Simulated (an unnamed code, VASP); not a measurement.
# MnAu4 in two plane-wave programs

Aim: how closely do two programs agree when they are given the same cell, functional and k mesh? The cell comes out of the VASP series on this material, whose earlier steps may have relaxed, scaled or displaced it; both programs get it as it stands.

Program: the unnamed code. Level of theory: plane waves, with VASP 6.6.1 beside it; relaxation of cell and atoms at PBEsol. Results are calculated unless marked as measured.

## Step 1: Starting point

The structure is tetragonal, space group I4/m (No. 87). Conventional cell: a = 6.438 Å, b = 6.438 Å, c = 3.946 Å, α = 90.00°, β = 90.00°, γ = 90.00°. Nearest to Au lie 9 Au at 2.81 to 2.94 Å and 3 Mn at 2.82 to 2.88 Å. Mn has 12 Au at 2.82 to 2.88 Å nearest. Farther neighbours are not listed.

## Step 2: VASP: relaxation of cell and atoms, PBEsol

The relaxed volume is the usual yardstick between codes: its relative difference is about their pressure difference at one cell divided by the bulk modulus.

Lines of VASP's logs that name or quote its potential files are left out.

File INCAR:

```
SYSTEM = MnAu4
PREC = Accurate
ENCUT = 450
EDIFF = 1E-06
NELM = 100
ISMEAR = 1
SIGMA = 0.15
LREAL = .FALSE.
ALGO = Normal
GGA = PS
NBANDS = 40
ISPIN = 2
MAGMOM = 0 0 0 0 4
LASPH = .TRUE.
LMAXMIX = 4
LORBIT = 11
LWAVE = .FALSE.
LCHARG = .FALSE.
KPAR = 8
IBRION = 2
NSW = 50
ISIF = 3
EDIFFG = -0.006
```

File POSCAR:

```
MnAu4
1.0
   -3.2190766950      3.2190766993      1.9727883780
    3.2190766950     -3.2190766993      1.9727883780
    3.2190766993      3.2190766950     -1.9727883780
Au Mn
4 1
Direct
    0.6015582410      0.2046561659      0.8062144070
    0.7953438341      0.6015582410      0.3969020751
    0.2046561659      0.3984417590      0.6030979249
    0.3984417590      0.7953438341      0.1937855930
    0.0000000000      0.0000000000      0.0000000000
```

File KPOINTS:

```
Automatic mesh
0
Gamma
10 10 10
0 0 0
```

PAW data sets: Au and Mn_pv (PBE family, release 64).

Command:

```bash
$ mpirun -np 8 vasp_std
```

Numbers of over 12 decimals in the logs are rounded to 6 here.

Output:

```text
[banner, memory and clock lines left out]
running    8 mpi-ranks, on    1 nodes
 distrk:  each k-point on    1 cores,    8 groups
 distr:  one band on    1 cores,    1 groups

 POSCAR found type information on POSCAR AuMn
 POSCAR found :  2 types and       5 ions
|                                                                             |
|           W    W    AA    RRRRR   N    N  II  N    N   GGGG   !!!           |
|           W    W   A  A   R    R  NN   N  II  NN   N  G    G  !!!           |
|           W    W  A    A  R    R  N N  N  II  N N  N  G       !!!           |
|           W WW W  AAAAAA  RRRRR   N  N N  II  N  N N  G  GGG   !            |
|           WW  WW  A    A  R   R   N   NN  II  N   NN  G    G                |
|           W    W  A    A  R    R  N    N  II  N    N   GGGG   !!!           |
|                                                                             |
|     For optimal performance we recommend to set                             |
|       NCORE = 2 up to number-of-cores-per-socket                            |
|     NCORE specifies how many cores store one orbital (NPAR=cpu/NCORE).      |
|     This setting can greatly improve the performance of VASP for DFT.       |
|     The default, NCORE=1 might be grossly inefficient on modern             |
|     multi-core architectures or massively parallel machines. Do your        |
|     Unfortunately you need to use the default for GW and RPA                |
|     calculations (for HF NCORE is supported but not extensively tested      |
|     yet).                                                                   |
|                                                                             |

|                                                                             |
|               ----> ADVICE to this user running VASP <----                  |
|                                                                             |
|     You enforced a specific xc type in the INCAR file but a different       |
|     [... a line on the potential file left out ...]
|     I HOPE YOU KNOW WHAT YOU ARE DOING!                                     |
|                                                                             |

 LDA part: xc-table for (Slater+PW92), standard interpolation
 POSCAR, INCAR and KPOINTS ok, starting setup
 FFT: planning ... GRIDC
 FFT: planning ... GRID_SOFT
 FFT: planning ... GRID
 WAVECAR not read
 entering main loop
       N       E                     dE             d eps       ncg     rms          rms(c)
DAV:   1     0.440598466693E+03    0.44060E+03   -0.26970E+04 24264   0.134E+03
DAV:   2    -0.100105480131E+02   -0.45061E+03   -0.42587E+03 23736   0.357E+02
DAV:   3    -0.277862712335E+02   -0.17776E+02   -0.17443E+02 26192   0.781E+01
DAV:   4    -0.279882757187E+02   -0.20200E+00   -0.20191E+00 25360   0.830E+00
DAV:   5    -0.279916328049E+02   -0.33571E-02   -0.33570E-02 26624   0.110E+00    0.218E+01
DAV:   6    -0.262344379771E+02    0.17572E+01   -0.11605E+01 24400   0.262E+01    0.142E+01
DAV:   7    -0.262121517599E+02    0.22286E-01   -0.97011E+00 25680   0.342E+01    0.135E+01
DAV:   8    -0.256861847491E+02    0.52597E+00   -0.18288E+00 25144   0.907E+00    0.541E+00
DAV:   9    -0.256665558213E+02    0.19629E-01   -0.24169E-01 28560   0.400E+00    0.214E+00
DAV:  10    -0.256810173793E+02   -0.14462E-01   -0.27237E-02 25272   0.125E+00    0.614E-01
DAV:  11    -0.256823665984E+02   -0.13492E-02   -0.46752E-03 26272   0.778E-01    0.154E-01
DAV:  12    -0.256826151153E+02   -0.24852E-03   -0.41576E-04 25888   0.119E-01    0.452E-02
DAV:  13    -0.256826133155E+02    0.17998E-05   -0.27155E-05 26152   0.306E-02    0.236E-02
DAV:  14    -0.256826130637E+02    0.25175E-06   -0.49889E-06 23080   0.165E-02
   1 F= -.25682613E+02 E0= -.25682695E+02  d E =-.256826E+02  mag=     4.0656
 curvature:   0.00 expect dE= 0.000E+00 dE for cont linesearch  0.000E+00
 trial: gam= 0.00000 g(F)=  0.425E-05 g(S)=  0.239E-06 ort = 0.000E+00 (trialstep = 0.100E+01)
 search vector abs. value=  0.449E-05
 reached required accuracy - stopping structural energy minimisation
```

Hardware: 8 MPI ranks of AMD EPYC 7R43 (Zen 3), shared host.

From OUTCAR (step 2):

```text
ion  position               nearest neighbor table
   1  0.602  0.205  0.806-   4 2.81   4 2.81   5 2.82   5 2.82   2 2.84   3 2.84   3 2.87   2 2.87
                             3 2.87   2 2.87   5 2.88   4 2.94
   2  0.795  0.602  0.397-   3 2.81   3 2.81   5 2.82   5 2.82   1 2.84   4 2.84   4 2.87   1 2.87
                             4 2.87   1 2.87   5 2.88   3 2.94
   3  0.205  0.398  0.603-   2 2.81   2 2.81   5 2.82   5 2.82   4 2.84   1 2.84   1 2.87   4 2.87
                             1 2.87   4 2.87   5 2.88   2 2.94
   4  0.398  0.795  0.194-   1 2.81   1 2.81   5 2.82   5 2.82   3 2.84   2 2.84   2 2.87   3 2.87
                             2 2.87   3 2.87   5 2.88   1 2.94
   5  0.000  0.000  0.000-   1 2.82   4 2.82   1 2.82   4 2.82   3 2.82   2 2.82   2 2.82   3 2.82
                             4 2.88   1 2.88   2 2.88   3 2.88

  LATTYP: Found a body centered tetragonal cell.
 ALAT       =     6.4381533943
 C/A-ratio  =     0.6128429247

 Subroutine GETGRP returns: Found  8 space group operations
 (whereof  8 operations were pure point group operations)

The static configuration has the point symmetry C_4h.

 Found    144 irreducible k-points:

   k-points           NKPTS =    144   k-points in BZ     NKDIM =    144   number of bands    NBANDS=     40

   dimension x,y,z NGX =    36 NGY =   36 NGZ =   36
   dimension x,y,z NGXF=    72 NGYF=   72 NGZF=   72

   ENCUT  =  450.0 eV  33.07 Ry    5.75 a.u.   8.58  8.58  8.58*2*pi/ulx,y,z

   NELECT =      57.0000    total number of electrons

 k-points in reciprocal lattice and weights: Automatic mesh
   0.00000000  0.00000000  0.00000000       0.001
   0.10000000 -0.00000000 -0.00000000       0.008
   0.20000000 -0.00000000 -0.00000000       0.008
   0.30000000  0.00000000 -0.00000000       0.008
   0.40000000  0.00000000 -0.00000000       0.008
   0.50000000  0.00000000 -0.00000000       0.004
   0.10000000  0.10000000 -0.00000000       0.008
   0.20000000  0.10000000 -0.00000000       0.008
  -0.10000000 -0.20000000  0.00000000       0.008
[...]
-0.40000000 -0.40000000  0.40000000       0.002
   0.50000000  0.50000000  0.50000000       0.001

 average (electrostatic) potential at core
       1 -64.2927       2 -64.2927       3 -64.2927       4 -64.2927       5 -65.2480

 E-fermi :   9.3424

 spin component 1
 k-point     1 :       0.0000    0.0000    0.0000
  band No.  band energies     occupation
    ...
     25       7.0960      1.00000
     26       7.1436      1.00000
     27       7.2169      1.00000
     28       7.6730      1.00000
     29       7.6730      1.00000
     30      10.5333     -0.00000
     31      11.1032     -0.00000
     32      11.1032     -0.00000
     33      11.8141     -0.00000
     34      16.6592      0.00000
    ...

 k-point     2 :       0.1000   -0.0000   -0.0000
  band No.  band energies     occupation
    ...
     25       6.8558      1.00000
     26       7.2734      1.00000
     27       7.3612      1.00000
     28       7.6486      1.00000
     29       7.6874      1.00000
     30      10.2700     -0.00000
     31      10.7786     -0.00000
     32      11.7466     -0.00000
     33      12.4412      0.00000
     34      14.8367      0.00000
    ...

 k-point     3 :       0.2000   -0.0000   -0.0000
  band No.  band energies     occupation
    ...
     25       6.7551      1.00000
     26       7.3128      1.00000
     27       7.4800      1.00000
     28       7.5727      1.00000
     29       7.6244      1.00000
     30      10.0360     -0.00000
     31      10.3977     -0.00000
     32      12.5159      0.00000
     33      12.9217      0.00000
     34      13.4671      0.00000
    ...

 k-point     4 :       0.3000    0.0000   -0.0000
  band No.  band energies     occupation
    ...
     25       6.8075      1.00000
     26       7.1694      1.00000
     27       7.3826      1.00000
     28       7.5140      1.00000
     29       7.5887      1.00000
     30       9.6607     -0.00528
     31      10.1885     -0.00000
     32      10.6082     -0.00000
     33      12.2071     -0.00000
     34      13.3591      0.00000
    ...

 k-point     5 :       0.4000    0.0000   -0.0000
  band No.  band energies     occupation
    ...
     27       7.2368      1.00000
     28       7.4680      1.00000
     29       7.5735      1.00000
     30       8.8228      1.00001
     31       8.9543      1.00078
     32      10.5393     -0.00000
     33      11.4637     -0.00000
     34      12.8812      0.00000
     35      14.7235      0.00000
     36      15.3737      0.00000
    ...

 k-point     6 :       0.5000    0.0000   -0.0000
  band No.  band energies     occupation
    ...
     27       7.5355      1.00000
     28       7.6390      1.00000
     29       7.6529      1.00000
     30       7.9813      1.00000
     31       8.1339      1.00000
     32      10.9048     -0.00000
     33      10.9868     -0.00000
     34      12.7417      0.00000
     35      14.8968      0.00000
     36      15.0053      0.00000
    ...

  Total       -0.0031011     -0.0031011      0.0023466      0.0000002      0.0000000      0.0000000
  in kB       -0.0607607     -0.0607607      0.0459778      0.0000031      0.0000000      0.0000000
  external PRESSURE =      -0.0251812 kB  Pullay stress =       0.0000000 kB

  energy-cutoff  :      450.00
  volume of cell :       81.77
      direct lattice vectors                 reciprocal lattice vectors
    -3.219076695  3.219076699  1.972788378     0.000000000  0.155324041  0.253448371
     3.219076695 -3.219076699  1.972788378     0.155324041 -0.000000000  0.253448371
     3.219076699  3.219076695 -1.972788378     0.155324041  0.155324041  0.000000000

 POSITION                                       TOTAL-FORCE (eV/Angst)
 -----------------------------------------------------------------------------------
      1.31761      3.87292     -0.00000         0.004695      0.000077     -0.000000
      0.65385      1.90147      1.97279         0.000077     -0.004695      0.000000
      2.56523      1.31761      0.00000        -0.000077      0.004695      0.000000
      1.90147     -0.65385      1.97279        -0.004695     -0.000077      0.000000
      0.00000      0.00000      0.00000         0.000000     -0.000000     -0.000000
 -----------------------------------------------------------------------------------
    total drift:                               -0.000000     -0.000000      0.000000

  FREE ENERGIE OF THE ION-ELECTRON SYSTEM (eV)
  ---------------------------------------------------
  free  energy   TOTEN  =       -25.6826130637 eV

  energy  without entropy=      -25.6828580611  energy(sigma->0) =      -25.68269473

 reached required accuracy - stopping structural energy minimisation

 total charge
# of ion       s       p       d       tot
------------------------------------------
    1        0.586   0.407   8.710   9.703
    2        0.586   0.407   8.710   9.703
    3        0.586   0.407   8.710   9.703
    4        0.586   0.407   8.710   9.703
    5        0.255   6.202   4.952  11.409
--------------------------------------------------
tot          2.599   7.828  39.793  50.220

 magnetization (x)
# of ion       s       p       d       tot
------------------------------------------
    1       -0.019  -0.016   0.054   0.019
    2       -0.019  -0.016   0.054   0.019
    3       -0.019  -0.016   0.054   0.019
    4       -0.019  -0.016   0.054   0.019
    5        0.028   0.023   3.825   3.876
--------------------------------------------------
tot         -0.048  -0.040   4.041   3.953

[... 6 further parts left out ...]
```

CONTCAR:

```
MnAu4
   1.00000000000000
    -3.2190766950000000    3.2190766993000000    1.9727883780000000
     3.2190766950000000   -3.2190766993000000    1.9727883780000000
     3.2190766993000000    3.2190766950000000   -1.9727883780000000
  Au              Mn
     4     1
Direct
     0.6015582409999993    0.2046561658999977    0.8062144069999988
     0.7953438341000023    0.6015582409999993    0.3969020751000016
     0.2046561658999977    0.3984417590000007    0.6030979248999984
     0.3984417590000007    0.7953438341000023    0.1937855930000012
     0.0000000000000000    0.0000000000000000    0.0000000000000000
```

The cell holds one magnetic atom, so no antiferromagnetic order fits into it. The run keeps the 8 symmetry operations of its start, so it cannot find a distortion of lower symmetry.

(Part 1 of 2 ends here.)

[Lines on the potential files, build, host, timing and source positions are cut from VASP's logs without a mark.]

[Logs are printed without paths, hosts, clocks, repeated set-up lines and the standing remarks that a program may print on its own settings, such as how far it seeks lower states.]

[Hosts, paths, dates, database ids (printed as entryN), source tags and the programs' standing remarks are cut or masked in the printed files.]
